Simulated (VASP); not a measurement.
# Nb5As4Pd4 (I4/m) in VASP: further runs

Nb5As4Pd4 is run at these levels: r2SCAN; tasks: single point.

All numbers are computed with VASP 6.6.1; they aren't measurements. Logs are shortened: lines on timing, memory, paths and dates and some standing lists are left out, and cuts for length are marked.

**1. The cell of the first run**

Symmetry: I4/m, No. 87, tetragonal system. Conventional cell: a = 10.616 Å, b = 10.616 Å, c = 3.808 Å, α = 90.00°, β = 90.00°, γ = 90.00°. Nb (site symmetry m) has 5 As at 2.67 to 3.00 Å and 4 Pd at 2.98 to 3.12 Å and 4 Nb at 3.02 to 3.32 Å within 3.5 Å. Within 3.5 Å of Nb (site symmetry 4/m) lie 4 As at 2.69 Å and 8 Nb at 3.02 Å. As (site symmetry m) has 3 Pd at 2.46 to 2.53 Å and 6 Nb at 2.67 to 3.00 Å within 3.3 Å. Within 3.3 Å of Pd (site symmetry m) lie 3 As at 2.46 to 2.53 Å and 5 Pd at 2.93 to 3.14 Å and 4 Nb at 2.98 to 3.12 Å.

**2. Single point, r2SCAN**

Contents of POSCAR:

```
Nb5As4Pd4
1.0
   -5.3079145000      5.3079145000      1.9041584000
    5.3079145000     -5.3079145000      1.9041584000
    5.3079145000      5.3079145000     -1.9041584000
Nb As Pd
5 4 4
Direct
    0.3826904184      0.3126542995      0.6953447179
    0.3126542995      0.6173095816      0.9299638811
    0.6173095816      0.6873457005      0.3046552821
    0.6873457005      0.3826904184      0.0700361189
    0.0000000000      0.0000000000      0.0000000000
    0.2444031666      0.0657920452      0.3101952118
    0.0657920452      0.7555968334      0.8213888786
    0.7555968334      0.9342079548      0.6898047882
    0.9342079548      0.2444031666      0.1786111214
    0.1117785452      0.4030785496      0.5148570948
    0.4030785496      0.8882214548      0.2913000044
    0.8882214548      0.5969214504      0.4851429052
    0.5969214504      0.1117785452      0.7086999956
```

Contents of INCAR.step1:

```
PREC = Accurate ; ENCUT = 550
ISMEAR = -1 ; SIGMA = 0.1
LREAL = F ; LASPH = T
NELM = 120 ; NBANDS = 74
GGA = PE ; ALGO = Normal
EDIFF = 1E-5 ; LWAVE = T
LCHARG = F ; GGA_COMPAT = F
KPAR = 4
```

Contents of INCAR.step2:

```
PREC = Accurate ; ENCUT = 550
EDIFF = 1E-6 ; ISMEAR = -1
SIGMA = 0.1 ; LREAL = F
LASPH = T ; NELM = 120
ALGO = Normal ; ISIF = 2
LWAVE = F ; LCHARG = T
METAGGA = R2SCAN ; LMIXTAU = T
LVHAR = T ; NBANDS = 74
ISTART = 1 ; GGA_COMPAT = F
KPAR = 4
```

Contents of KPOINTS:

```
regular mesh
0
Gamma
  6 6 6
```

Potentials or basis: VASP PAW PBE potentials, release 64 (Nb_sv, As, Pd).

The run is started by

```bash
$ cat potpaw_PBE.64/Nb_sv/POTCAR potpaw_PBE.64/As/POTCAR potpaw_PBE.64/Pd/POTCAR > POTCAR
$ cp INCAR.step1 INCAR
$ mpirun -np 4 vasp_std > vasp.out
$ cp INCAR.step2 INCAR
$ mpirun -np 4 vasp_std > vasp.out
```

OUTCAR:

```text
PREC = Accurate
   ENCUT = 550
   EDIFF = 1E-6
   ISMEAR = -1
   LREAL = F
   LASPH = T
   NELM = 120
   ISIF = 2
   METAGGA = R2SCAN
   ISTART = 1

 ion  position               nearest neighbor table
   1  0.383  0.313  0.695-   8 2.67   8 2.67   7 2.79   7 2.79  12 2.98  12 2.98   5 3.02   5 3.02
                            10 3.03  13 3.12
   2  0.313  0.617  0.930-   9 2.67   9 2.67   8 2.79   8 2.79  13 2.98  13 2.98   5 3.02   5 3.02
                            11 3.03  10 3.12
   3  0.617  0.687  0.305-   6 2.67   6 2.67   9 2.79   9 2.79  10 2.98  10 2.98   5 3.02   5 3.02
                            12 3.03  11 3.12
   4  0.687  0.383  0.070-   7 2.67   7 2.67   6 2.79   6 2.79  11 2.98  11 2.98   5 3.02   5 3.02
                            13 3.03  12 3.12
   5  0.000  0.000  0.000-   6 2.69   7 2.69   8 2.69   9 2.69   2 3.02   4 3.02   4 3.02   2 3.02
                             3 3.02   1 3.02   3 3.02   1 3.02
   6  0.244  0.066  0.310-  12 2.46  12 2.46  11 2.53   3 2.67   3 2.67   5 2.69   4 2.79   4 2.79
[... 7 lines left out ...]
  10  0.112  0.403  0.515-   8 2.46   8 2.46   9 2.53  13 2.93  13 2.93  11 2.93  11 2.93   3 2.98
                             3 2.98   1 3.03   2 3.12  12 3.14
  11  0.403  0.888  0.291-   9 2.46   9 2.46   6 2.53  12 2.93  12 2.93  10 2.93  10 2.93   4 2.98
                             4 2.98   2 3.03   3 3.12  13 3.14
  12  0.888  0.597  0.485-   6 2.46   6 2.46   7 2.53  11 2.93  11 2.93  13 2.93  13 2.93   1 2.98
                             1 2.98   3 3.03   4 3.12  10 3.14
  13  0.597  0.112  0.709-   7 2.46   7 2.46   8 2.53  12 2.93  12 2.93  10 2.93  10 2.93   2 2.98
                             2 2.98   4 3.03   1 3.12  11 3.14

  LATTYP: Found a body centered tetragonal cell.
 ALAT       =    10.6158290000
 C/A-ratio  =     0.3587394635

  Lattice vectors:

 A1 = (  -5.3079145000,   5.3079145000,   1.9041584000)
 A2 = (   5.3079145000,  -5.3079145000,   1.9041584000)
 A3 = (   5.3079145000,   5.3079145000,  -1.9041584000)

Analysis of symmetry for initial positions (statically):
=====================================================================
 Subroutine PRICEL returns:
 Original cell was already a primitive cell.

 Routine SETGRP: Setting up the symmetry group for a
 body centered tetragonal supercell.

 Subroutine GETGRP returns: Found  8 space group operations
 (whereof  8 operations were pure point group operations)
 out of a pool of 16 trial point group operations.

The static configuration has the point symmetry C_4h.

Analysis of symmetry for dynamics (positions and initial velocities):
[... 143 lines left out ...]
   PSTRESS=    0.0 pullay stress
   NELECT =     125.0000    total number of electrons
   NUPDOWN=      -1.0000    fix difference up-down
   EMIN   =  10.00;   EMAX   =-10.00  energy-range for DOS
   EFERMI =   0.00;   METHOD = LEGACY
   ISMEAR =    -1;   SIGMA  =   0.10  broadening in eV -4-tet -1-fermi 0-gaus
   EFERMI_NEDOS =   21; number of points for ismear=-14 and -15
   IALGO  =     38    algorithm
   IMIX   =      4    mixing-type and parameters
     AMIX     =   0.40;   BMIX     =  1.00
     AMIX_MAG =   1.60;   BMIX_MAG =  1.00
  volume/ion in A,a.u.               =      16.51       111.39
  Fermi-wavevector in a.u.,A,eV,Ry     =   1.367229  2.583688 25.433569  1.869315
  Thomas-Fermi vector in A             =   2.493300
   LORBIT       =      0    0 simple, 1 ext, 2 COOP (PROOUT), +10 PAW based schemes
   METAGGA = R2SCAN    functional components
   LHFCALC =     F    Hartree Fock is set to
   AEXX    =    0.0000 exact exchange contribution
   IVDW    =     0    specifies the selected vdW correction
   LEPSILON=     F    determine dielectric tensor
   LRPA    =     F    only Hartree local field effects (RPA)
 non-spin polarized calculation
  energy-cutoff  :      550.00
  volume of cell :      214.59
 maximum number of plane-waves:      6320
   NGX = 29   NGY = 29   NGZ = 29

 number of electron     124.9999995 magnetization

 Free energy of the ion-electron system (eV)
  ---------------------------------------------------
  ext. energy  EPLUGINS =         0.00000000
  ---------------------------------------------------
  free energy    TOTEN  =      -282.28957409 eV

  energy without entropy =     -282.09956451  energy(sigma->0) =     -282.19456930

 E-fermi :  10.5206     XC(G=0): -13.2349

 val. band max:       10.5151652149   @ k =   0.5000   0.5000   0.0000
 cond. band min:      10.5217428479   @ k =  -0.1667   0.3333   0.0000
 fundamental gap:      0.0065776330
 Fermi energy:        10.5206180678

 k-point     1 :       0.0000    0.0000    0.0000
  band No.  band energies     occupation
      1     -46.9142      2.00000
      2     -46.8927      2.00000
      3     -46.8927      2.00000
      4     -46.8880      2.00000
      5     -46.3274      2.00000
      6     -22.4146      2.00000
[... 1837 lines left out ...]
     73      12.7855      0.00000
     74      12.9949      0.00000

 [... further k-points ...]
[... 5 lines left out ...]
  --------------------------------------------------------------------------------------
  -------------------------------------------------------------------------------------
  Total       -4.2943833     -4.2943833     -4.6957216     -0.0000001      0.0000000      0.0000000
  in kB      -32.0627294    -32.0627294    -35.0592014     -0.0000010      0.0000000      0.0000000
  external PRESSURE =     -33.0615534 kB  Pullay stress =       0.0000000 kB

 VOLUME and BASIS-vectors are now :
 -----------------------------------------------------------------------------
  energy-cutoff  :      550.00
  volume of cell :      214.59
      direct lattice vectors                 reciprocal lattice vectors
    -5.307914500  5.307914500  1.904158400     0.000000000  0.094198955  0.262583197
     5.307914500 -5.307914500  1.904158400     0.094198955  0.000000000  0.262583197
     5.307914500  5.307914500 -1.904158400     0.094198955  0.094198955  0.000000000

 POSITION                                       TOTAL-FORCE (eV/Angst)
 -----------------------------------------------------------------------------------
      3.31908      4.06258     -0.00000         0.003563      0.000863     -0.000000
      6.55325      3.31908     -0.00000        -0.000863      0.003563      0.000000
      1.98883      1.24534      1.90416        -0.003563     -0.000863      0.000000
     -1.24534      1.98883      1.90416         0.000863     -0.003563     -0.000000
      0.00000      0.00000      0.00000        -0.000000      0.000000     -0.000000
      0.69844      2.59454      0.00000        -0.000854     -0.017463     -0.000000
      8.02129      0.69844     -0.00000         0.017463     -0.000854      0.000000
      4.60948      2.71337      1.90416         0.000854      0.017463      0.000000
     -2.71337      4.60948      1.90416        -0.017463      0.000854     -0.000000
      4.27901      1.18662      0.00000        -0.003876      0.007039      0.000000
      4.12129     -1.02890      1.90416        -0.007039     -0.003876      0.000000
      1.02890      4.12129      1.90416         0.003876     -0.007039     -0.000000
      1.18662      6.33682      0.00000         0.007039      0.003876     -0.000000
 -----------------------------------------------------------------------------------
    total drift:                               -0.000000     -0.000000     -0.000000

  FREE ENERGIE OF THE ION-ELECTRON SYSTEM (eV)
  ---------------------------------------------------
  free  energy   TOTEN  =      -282.2895740910 eV

  energy  without entropy=     -282.0995645113  energy(sigma->0) =     -282.19456930
```

OSZICAR.step1:

```text
N       E                     dE             d eps       ncg     rms          rms(c)
DAV:   1     0.135924091359E+04    0.13592E+04   -0.66052E+04  5328   0.175E+03
DAV:   2     0.159978919780E+02   -0.13432E+04   -0.13101E+04  6112   0.605E+02
DAV:   3    -0.940028651307E+02   -0.11000E+03   -0.10737E+03  8392   0.135E+02
DAV:   4    -0.102345589732E+03   -0.83427E+01   -0.82387E+01  9016   0.320E+01
DAV:   5    -0.102861219204E+03   -0.51563E+00   -0.51187E+00  8616   0.824E+00    0.229E+01
DAV:   6    -0.980137897037E+02    0.48474E+01   -0.26323E+01  8504   0.212E+01    0.964E+00
DAV:   7    -0.977915445407E+02    0.22225E+00   -0.75545E+00  8704   0.113E+01    0.643E+00
DAV:   8    -0.973856323187E+02    0.40591E+00   -0.28759E+00  8728   0.673E+00    0.333E+00
DAV:   9    -0.973745987068E+02    0.11034E-01   -0.29981E-01  7792   0.236E+00    0.795E-01
DAV:  10    -0.973768025233E+02   -0.22038E-02   -0.62536E-02  8256   0.139E+00    0.650E-01
DAV:  11    -0.973737558420E+02    0.30467E-02   -0.18828E-02  7614   0.769E-01    0.214E-01
DAV:  12    -0.973740832224E+02   -0.32738E-03   -0.33833E-03  9256   0.222E-01    0.761E-02
DAV:  13    -0.973740527093E+02    0.30513E-04   -0.63008E-04  7630   0.128E-01    0.258E-02
DAV:  14    -0.973740335518E+02    0.19157E-04   -0.11957E-04  7166   0.666E-02    0.785E-03
DAV:  15    -0.973740331021E+02    0.44975E-06   -0.89375E-06  3740   0.180E-02
   1 F= -.97374033E+02 E0= -.97270168E+02  d E =-.207730E+00
```

Wall time 27 min (4 MPI ranks of Oxide Virtual Turin-like, shared host); peak memory 0.88 GiB.

What came out:

* Free energy: -282.2896 eV
* Pressure: -3.3 GPa
* Largest force: 0.017 eV/Å
* Band gap on the k mesh: zero (an odd number of electrons rules out a gap without spin polarisation)

Forces in eV/Å, atoms in the order of the input:
```
Nb   0.004  0.001  0.000
Nb  -0.001  0.004  0.000
Nb  -0.004 -0.001  0.000
Nb   0.001 -0.004  0.000
Nb   0.000  0.000  0.000
As  -0.001 -0.017  0.000
As   0.017 -0.001  0.000
As   0.001  0.017  0.000
As  -0.017  0.001  0.000
Pd  -0.004  0.007  0.000
Pd  -0.007 -0.004  0.000
Pd   0.004 -0.007  0.000
Pd   0.007  0.004  0.000
```

Levels at points of the mesh, in eV from the Fermi level:
```
           k point  band 61  band 62  band 63  band 64  band 65  band 66
(0.00, 0.00, 0.00)    -0.47    -0.33    -0.33     0.10     0.52     0.86
(0.50, 0.00, 0.00)    -0.75    -0.37    -0.18     0.88     0.96     0.98
(0.50, 0.50, 0.00)    -0.64    -0.28    -0.01     0.24     0.36     0.51
(0.50, 0.50, 0.50)    -0.60    -0.12    -0.12     0.02     0.05     0.63
```

Caveat: the cell stands under tension; the PAW data sets were made with another functional, which shifts forces and pressure a little.

(Continued in part 2 of 2.)
